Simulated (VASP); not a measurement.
# ZrHBr (P-3m1) in VASP: notebook

ZrHBr is run at these levels: PBEsol; tasks: single point.

Program: VASP 6.6.1. These are calculated values, not measurements. Logs are shortened: lines on timing, memory, paths and dates and some standing lists are left out, and cuts for length are marked.

## Step 1: The cell of the first run

It takes space group P-3m1 (No. 164, trigonal). Conventional cell: a = 3.360 Å, b = 3.360 Å, c = 10.112 Å, α = 90.00°, β = 90.00°, γ = 120.00°. Zr (site symmetry 3m) has 4 H at 2.00 to 2.18 Å and 3 Br at 2.69 Å within 2.7 Å. H (site symmetry 3m) has 4 Zr at 2.00 to 2.18 Å and 3 H at 2.18 Å within 2.6 Å. Within 3.5 Å of Br (site symmetry 3m) lie 3 Zr at 2.69 Å and 1 H at 2.86 Å and 6 Br at 3.36 Å.

## Step 2: Single point, PBEsol (strained)

Input file INCAR:

```
PREC = Accurate ; ENCUT = 520
EDIFF = 1E-7 ; ISMEAR = 0
SIGMA = 0.1 ; LREAL = F
LASPH = T ; NELM = 60
ALGO = Normal ; ISIF = 2
LWAVE = F ; LCHARG = F
GGA = PS ; NBANDS = 29
```

Input file KPOINTS:

```
Automatic mesh
0
Gamma
  12 12 4
```

Input file POSCAR:

```
ZrHBr
1.0
    3.3600075274      0.0000000000      0.0000000000
   -1.6800037637      2.9098518757      0.0000000000
    0.0000000000      0.0000000000     10.1122300920
Zr H Br
2 2 2
Direct
    0.3333333333      0.6666666667      0.6484436099
    0.6666666667      0.3333333333      0.3515563901
    0.3333333333      0.6666666667      0.4507167588
    0.6666666667      0.3333333333      0.5492832412
    0.3333333333      0.6666666667      0.1678942750
    0.6666666667      0.3333333333      0.8321057250
```

Potentials or basis: VASP PAW PBE potentials, release 64 (Zr_sv, H, Br).

Command:

```console
cat potpaw_PBE.64/Zr_sv/POTCAR potpaw_PBE.64/H/POTCAR potpaw_PBE.64/Br/POTCAR > POTCAR
mpirun -np 1 vasp_std > vasp.out
```

OUTCAR:

```text
PREC = Accurate
   ENCUT = 520
   EDIFF = 1E-7
   ISMEAR = 0
   LREAL = F
   LASPH = T
   NELM = 60
   ISIF = 2
   GGA = PS

 ion  position               nearest neighbor table
   1  0.333  0.667  0.648-   3 2.00   4 2.18   4 2.18   4 2.18   6 2.69   6 2.69   6 2.69   2 3.57
                             2 3.57   2 3.57
   2  0.667  0.333  0.352-   4 2.00   3 2.18   3 2.18   3 2.18   5 2.69   5 2.69   5 2.69   1 3.57
                             1 3.57   1 3.57
   3  0.333  0.667  0.451-   1 2.00   2 2.18   2 2.18   2 2.18
   4  0.667  0.333  0.549-   2 2.00   1 2.18   1 2.18   1 2.18
   5  0.333  0.667  0.168-   2 2.69   2 2.69   2 2.69
   6  0.667  0.333  0.832-   1 2.69   1 2.69   1 2.69

  LATTYP: Found a hexagonal cell.
 ALAT       =     3.3600075274
 C/A-ratio  =     3.0095855469

  Lattice vectors:

 A1 = (   3.3600075274,   0.0000000000,   0.0000000000)
 A2 = (  -1.6800037637,   2.9098518757,   0.0000000000)
 A3 = (   0.0000000000,   0.0000000000,  10.1122300920)

Analysis of symmetry for initial positions (statically):
=====================================================================
 Subroutine PRICEL returns:
 Original cell was already a primitive cell.

 Routine SETGRP: Setting up the symmetry group for a
 hexagonal supercell.

 Subroutine GETGRP returns: Found 12 space group operations
 (whereof 12 operations were pure point group operations)
 out of a pool of 24 trial point group operations.

The static configuration has the point symmetry D_3d.

Analysis of symmetry for dynamics (positions and initial velocities):
=====================================================================
 Subroutine PRICEL returns:
 Original cell was already a primitive cell.

 Routine SETGRP: Setting up the symmetry group for a
 hexagonal supercell.

 Subroutine GETGRP returns: Found 12 space group operations
 (whereof 12 operations were pure point group operations)
 out of a pool of 24 trial point group operations.

The dynamic configuration has the point symmetry D_3d.

 Subroutine INISYM returns: Found 12 space group operations
 (whereof 12 operations are pure point group operations),
 and found     1 'primitive' translations

----------------------------------------------------------------------------------------

                                     Primitive cell

  volume of cell :      98.8685

  direct lattice vectors                    reciprocal lattice vectors
     3.360007527  0.000000000  0.000000000     0.297618381  0.171830052  0.000000000
    -1.680003764  2.909851876  0.000000000     0.000000000  0.343660105  0.000000000
     0.000000000  0.000000000 10.112230092     0.000000000  0.000000000  0.098890155

  length of vectors
     3.360007527  3.360007527 10.112230092     0.343660105  0.343660105  0.098890155

  position of ions in fractional coordinates (direct lattice)
     0.333333333  0.666666667  0.648443610
     0.666666667  0.333333333  0.351556390
     0.333333333  0.666666667  0.450716759
     0.666666667  0.333333333  0.549283241
     0.333333333  0.666666667  0.167894275
     0.666666667  0.333333333  0.832105725

  ion indices of the primitive-cell ions
   primitive index   ion index
                 1           1
                 2           2
                 3           3
                 4           4
                 5           5
                 6           6

----------------------------------------------------------------------------------------

 KPOINTS: Automatic mesh

Automatic generation of k-mesh.
 Grid dimensions read from file:
 generate k-points for:   12   12    4

 Generating k-lattice:

  Cartesian coordinates                     Fractional coordinates (reciprocal lattice)
     0.024801532  0.014319171  0.000000000     0.083333333  0.000000000  0.000000000
     0.000000000  0.028638342  0.000000000     0.000000000  0.083333333  0.000000000
     0.000000000  0.000000000  0.024722539     0.000000000  0.000000000  0.250000000

  Length of vectors
     0.028638342  0.028638342  0.024722539

  Shift w.r.t. Gamma in fractional coordinates (k-lattice)
     0.000000000  0.000000000  0.000000000

 Subroutine IBZKPT returns following result:
 ===========================================

 Found     69 irreducible k-points:

 Following reciprocal coordinates:
            Coordinates               Weight
  0.000000  0.000000  0.000000      1.000000
  0.083333 -0.000000  0.000000      6.000000
  0.166667 -0.000000  0.000000      6.000000
  0.250000 -0.000000  0.000000      6.000000
  0.333333 -0.000000  0.000000      6.000000
  0.416667 -0.000000  0.000000      6.000000
[... 16 lines left out ...]
  0.166667 -0.000000  0.250000      6.000000
  0.000000  0.166667  0.250000      6.000000
 [... further k-points ...]
   k-points           NKPTS =     69   k-points in BZ     NKDIM =     69   number of bands    NBANDS=     29
   number of dos      NEDOS =    301   number of ions     NIONS =      6
   total plane-waves  NPLWV =  62720
   dimension x,y,z NGX =    28 NGY =   28 NGZ =   80
   dimension x,y,z NGXF=    56 NGYF=   56 NGZF=  160
   ions per type =               2   2   2
   NGX,Y,Z   is equivalent  to a cutoff of  13.85, 13.85, 13.15 a.u.
   NGXF,Y,Z  is equivalent  to a cutoff of  27.71, 27.71, 26.30 a.u.
 SYSTEM =  unknown system
   PREC   = accura    normal or accurate (medium, high low for compatibility)
   ISTART =      0    job   : 0-new  1-cont  2-samecut
   ICHARG =      2    charge: 1-file 2-atom 10-const
   ISPIN  =      1    spin polarized calculation?
   LNONCOLLINEAR =      F non collinear calculations
   LSORBIT =      F    spin-orbit coupling
   LASPH  =      T    aspherical Exc in radial PAW
   ENCUT  =  520.0 eV  38.22 Ry    6.18 a.u.   6.25  6.25 18.80*2*pi/ulx,y,z
   NELM   =     60;   NELMIN=  2; NELMDL= -5     # of ELM steps
   EDIFF  = 0.1E-06   stopping-criterion for ELM
   LREAL  =      F    real-space projection
   EDIFFG = 0.1E-05   stopping-criterion for IOM
   NSW    =      0    number of steps for IOM
   IBRION =     -1    ionic relax: 0-MD 1-quasi-New 2-CG
   NFREE  =      0    steps in history (QN), initial steepest desc. (CG)
   ISIF   =      2    stress and relaxation
   ISYM   =      2    0-nonsym 1-usesym 2-fastsym
   POTIM  = 0.5000    time-step for ionic-motion
   TEBEG  =    0.0;   TEEND  =   0.0 temperature during run
   PSTRESS=    0.0 pullay stress
   NELECT =      40.0000    total number of electrons
   NUPDOWN=      -1.0000    fix difference up-down
   EMIN   =  10.00;   EMAX   =-10.00  energy-range for DOS
   EFERMI =   0.00;   METHOD = LEGACY
   ISMEAR =     0;   SIGMA  =   0.10  broadening in eV -4-tet -1-fermi 0-gaus
   EFERMI_NEDOS =   21; number of points for ismear=-14 and -15
   IALGO  =     38    algorithm
   IMIX   =      4    mixing-type and parameters
     AMIX     =   0.40;   BMIX     =  1.00
     AMIX_MAG =   1.60;   BMIX_MAG =  1.00
  volume/ion in A,a.u.               =      16.48       111.20
  Fermi-wavevector in a.u.,A,eV,Ry     =   1.210809  2.288096 19.946920  1.466057
  Thomas-Fermi vector in A             =   2.346344
   LORBIT       =      0    0 simple, 1 ext, 2 COOP (PROOUT), +10 PAW based schemes
   GGA     = PS    functional components
   LHFCALC =     F    Hartree Fock is set to
   AEXX    =    0.0000 exact exchange contribution
   IVDW    =     0    specifies the selected vdW correction
   LEPSILON=     F    determine dielectric tensor
   LRPA    =     F    only Hartree local field effects (RPA)
 non-spin polarized calculation
 Gauss-broadening in eV      SIGMA  =   0.10
  energy-cutoff  :      520.00
  volume of cell :       98.87
 maximum number of plane-waves:      2682
 NGX is ok and might be reduce to    28
   NGX = 13   NGY = 13   NGZ = 37

 number of electron      39.9999999 magnetization

 Free energy of the ion-electron system (eV)
  ---------------------------------------------------
  ext. energy  EPLUGINS =         0.00000000
  ---------------------------------------------------
  free energy    TOTEN  =       -33.90069045 eV

  energy without entropy =      -33.88903779  energy(sigma->0) =      -33.89486412

 E-fermi :   7.1121     XC(G=0): -10.3968

 val. band max:        7.1071402126   @ k =   0.0833  -0.0000   0.5000
 cond. band min:       7.1139997137   @ k =   0.0000   0.0833   0.2500
 fundamental gap:      0.0068595011
 Fermi energy:         7.1121080126

 k-point     1 :       0.0000    0.0000    0.0000
  band No.  band energies     occupation
      1     -42.3209      2.00000
      2     -42.2993      2.00000
      3     -20.7592      2.00000
      4     -20.5225      2.00000
      5     -20.1047      2.00000
      6     -20.1047      2.00000
[... 21 lines left out ...]
     28      10.3259      0.00000
     29      10.8520      0.00000

 k-point     2 :       0.0833   -0.0000    0.0000
  band No.  band energies     occupation
      1     -42.3168      2.00000
      2     -42.2959      2.00000
      3     -20.7473      2.00000
      4     -20.5194      2.00000
      5     -20.1409      2.00000
      6     -20.1220      2.00000
[... 21 lines left out ...]
     28      10.6478      0.00000
     29      11.3255      0.00000

 k-point     3 :       0.1667   -0.0000    0.0000
  band No.  band energies     occupation
      1     -42.3055      2.00000
      2     -42.2865      2.00000
      3     -20.7143      2.00000
      4     -20.5134      2.00000
      5     -20.2378      2.00000
      6     -20.2248      2.00000
[... 21 lines left out ...]
     28      11.2406      0.00000
     29      12.1748      0.00000

 k-point     4 :       0.2500   -0.0000    0.0000
  band No.  band energies     occupation
      1     -42.2899      2.00000
      2     -42.2738      2.00000
      3     -20.6681      2.00000
      4     -20.5189      2.00000
      5     -20.3676      2.00000
      6     -20.3486      2.00000
[... 21 lines left out ...]
     28      11.4594      0.00000
     29      12.3775      0.00000

 k-point     5 :       0.3333   -0.0000    0.0000
  band No.  band energies     occupation
      1     -42.2739      2.00000
      2     -42.2614      2.00000
      3     -20.6251      2.00000
      4     -20.5712      2.00000
      5     -20.4904      2.00000
      6     -20.4218      2.00000
[... 21 lines left out ...]
     28      11.0873      0.00000
     29      12.2445      0.00000
[... 510 lines left out ...]
     28      10.6453      0.00000
     29      10.9251      0.00000

 k-point    22 :       0.0000    0.0833    0.2500
  band No.  band energies     occupation
      1     -42.3168      2.00000
      2     -42.2959      2.00000
      3     -20.7473      2.00000
      4     -20.5195      2.00000
      5     -20.1409      2.00000
      6     -20.1220      2.00000
[... 21 lines left out ...]
     28      10.6086      0.00000
     29      10.9851      0.00000

 k-point    23 :       0.1667   -0.0000    0.2500
  band No.  band energies     occupation
      1     -42.3055      2.00000
      2     -42.2865      2.00000
      3     -20.7143      2.00000
      4     -20.5135      2.00000
      5     -20.2378      2.00000
      6     -20.2248      2.00000
[... 21 lines left out ...]
     28      11.2977      0.00000
     29      11.7172      0.00000

 k-point    24 :       0.0000    0.1667    0.2500
  band No.  band energies     occupation
      1     -42.3055      2.00000
      2     -42.2865      2.00000
      3     -20.7143      2.00000
      4     -20.5135      2.00000
      5     -20.2378      2.00000
      6     -20.2248      2.00000
[... 21 lines left out ...]
     28      11.1855      0.00000
     29      11.9103      0.00000

 [... further k-points ...]

------------------------ aborting loop because EDIFF is reached ----------------------------------------

  FORCE on cell =-STRESS in cart. coord.  units (eV):
  Direction    XX          YY          ZZ          XY          YZ          ZX
  --------------------------------------------------------------------------------------
  -------------------------------------------------------------------------------------
  Total        0.8717197      0.8717197      0.7215592      0.0000000      0.0000000     -0.0000000
  in kB       14.1263304     14.1263304     11.6929608      0.0000000      0.0000000     -0.0000000
  external PRESSURE =      13.3152072 kB  Pullay stress =       0.0000000 kB

 VOLUME and BASIS-vectors are now :
 -----------------------------------------------------------------------------
  energy-cutoff  :      520.00
  volume of cell :       98.87
      direct lattice vectors                 reciprocal lattice vectors
     3.360007527  0.000000000  0.000000000     0.297618381  0.171830052  0.000000000
    -1.680003764  2.909851876  0.000000000     0.000000000  0.343660105  0.000000000
     0.000000000  0.000000000 10.112230092     0.000000000  0.000000000  0.098890155

 POSITION                                       TOTAL-FORCE (eV/Angst)
 -----------------------------------------------------------------------------------
     -0.00000      1.93990      6.55721         0.000000     -0.000000     -0.566011
      1.68000      0.96995      3.55502        -0.000000      0.000000      0.566011
     -0.00000      1.93990      4.55775        -0.000000      0.000000     -0.519399
      1.68000      0.96995      5.55448         0.000000      0.000000      0.519399
     -0.00000      1.93990      1.69779        -0.000000     -0.000000     -0.256666
      1.68000      0.96995      8.41444        -0.000000      0.000000      0.256666
 -----------------------------------------------------------------------------------
    total drift:                                0.000000      0.000000      0.000000

  FREE ENERGIE OF THE ION-ELECTRON SYSTEM (eV)
  ---------------------------------------------------
  free  energy   TOTEN  =       -33.9006904464 eV

  energy  without entropy=      -33.8890377862  energy(sigma->0) =      -33.89486412
```

Wall time 3.7 min (1 thread of Intel Xeon Platinum 8488C (Sapphire Rapids), shared host); peak memory 0.35 GiB.

Results:

```yaml
Free_energy: -33.9007 eV
Pressure: 1.3 GPa
Largest_force: 0.566 eV/Å
Band_gap_on_the_k_mesh: zero (bands 20 and 21 overlap by 0.39 eV)
```

Forces on the atoms (eV/Å):
```
Zr   0.000  0.000 -0.566
Zr   0.000  0.000  0.566
H    0.000  0.000 -0.519
H    0.000  0.000  0.519
Br   0.000  0.000 -0.257
Br   0.000  0.000  0.257
```

Stress tensor (GPa, compression positive):
```
1.41 0.00 0.00
0.00 1.41 0.00
0.00 0.00 1.17
```

Levels at points of the mesh, in eV from the Fermi level:
| k point | band 17 | band 18 | band 19 | band 20 | band 21 | band 22 | band 23 | band 24 |
| --- | --- | --- | --- | --- | --- | --- | --- | --- |
| (0.00, 0.00, 0.00) | -3.37 | -3.37 | -1.42 | 0.30 | 0.30 | 0.65 | 0.65 | 2.20 |
| (0.50, 0.00, 0.00) | -4.37 | -4.21 | -1.78 | -1.09 | 1.18 | 2.32 | 2.37 | 2.70 |
| (0.00, 0.00, 0.50) | -3.34 | -3.34 | -1.05 | 0.31 | 0.31 | 0.62 | 0.62 | 2.21 |
| (0.50, 0.00, 0.50) | -4.32 | -4.26 | -1.68 | -1.18 | 1.25 | 1.91 | 2.43 | 2.92 |

Caveat: the cell differs from its parent crystal (strained); the PAW data sets were made with another functional, which shifts forces and pressure a little; this functional lacks dispersion, which binds layers or chains, so the pressure and a relaxed spacing across them are unreliable.

(Part 1 of 2 ends here.)

The gap in the log of VASP goes by the Fermi energy; the results here count the filled bands.